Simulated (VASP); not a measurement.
## RhPb: energy above the fitted minimum against volume, fitted and tested on a withheld row

System: RhPb, 3 Rh and 3 Pb in the cell, space group P6/mmm. From the study “RhPb: structure and properties in VASP”.

Method: AM05; plane waves and PAW (Rh_pv, Pb_d); Birch-Murnaghan fit, AM05; plane waves and PAW (VASP 6.6.1). Spin-orbit coupling is left out, and with elements this heavy it would split and shift bands near the Fermi level. The k-sampling is coarse for a metal, so the Fermi level, pressures and the shape of the cell carry errors. With an odd electron count and no spin the cell is a metal by construction. On so coarse a mesh, imaginary modes of a metal may be numerical noise or a true instability. No search among competing phases was made, and a listed structure need not be the one stable at ambient conditions. All values are for a static lattice at zero temperature.

Results; the value marked ? is withheld:

| volume (Å³/atom) | energy above the fitted minimum (eV/atom) |
| --- | --- |
| 19.221 | 0.03798 |
| 19.63 | 0.01712 |
| 20.039 | 0.00481 |
| 20.448 | 0.00011 |
| 20.857 | ? |
| 21.266 | 0.00979 |
| 21.675 | 0.02278 |

**Question.** What energy above the fitted minimum should the row at volume = 20.857 Å³/atom hold? Fit a suitable law to the other rows.

**Law.** Energy against volume follows the Birch–Murnaghan form, which is a polynomial in the Eulerian strain: third order, a cubic in t = (V/20.448)^(−2/3) − 1. In symbols, E = c0 + c1 t + c2 t² + c3 t³, with energy above the fitted minimum in eV/atom.

**Fit.** Least squares on 6 rows gives c0 = 8.7776e-5, c1 = 0.0951421, c2 = 18.5868 and c3 = 12.2205.

| volume (Å³/atom) | t | computed | fit | computed − fit |
| --- | --- | --- | --- | --- |
| 19.221 | 0.042117 | 0.03798 | 0.037978 | 0.000002 |
| 19.63 | 0.027591 | 0.01712 | 0.017119 | 0.000001 |
| 20.039 | 0.013561 | 0.00481 | 0.004827 | -0.000017 |
| 20.448 | 0 | 0.00011 | 0.000088 | 0.000022 |
| 21.266 | -0.025811 | 0.00979 | 0.009804 | -0.000014 |
| 21.675 | -0.038105 | 0.02278 | 0.022774 | 0.000006 |

The slope vanishes at t = -0.002566, so the minimum lies at V = 20.448 × (1 + t)^(−3/2) = 20.53 Å³/atom. There B = V d²E/dV² = (4/9)(1 + t)² (d²E/dt²) / V = 128 GPa.

**Prediction.** At volume = 20.857 Å³/atom, t = -0.013116, so the law predicts 0.002010 eV/atom. The computed value is 0.00211 eV/atom, 0.000100 above the prediction. The row lies between fitted rows, so this is an interpolation. The miss is 7.7 times the rms residual of the fit, 0.000013.

Wall times in the study that this comes from, which may hold more runs than are used here (VASP, AM05, RhPb, 6 atoms, cutoff 400 eV), all on 4 MPI ranks of AMD EPYC 7R43 (Zen 3), shared host:

| run | k-mesh | runs | wall time |
| --- | --- | --- | --- |
| cell relaxation | 4×4×5 | 1 | 1.9 min |
| SCF | 4×4×5 | 8 | 27 to 48 s each |
| SCF and bands | 4×4×5 | 1 | 3.2 min |
| SCF and DOS | 6×6×7 | 1 | 73 s |
| DFPT phonons | 6×6×7 | 1 | 33 min |

[Hosts, paths, dates, database ids (printed as entryN), source tags and the programs' standing remarks are cut or masked in the printed files.]

[A measured line is paired with the nearest computed mode of its activity, which favours agreement.]

[In band tables of VASP the shares of atoms and orbitals are scaled to a sum of 1 inside the atoms' spheres.]
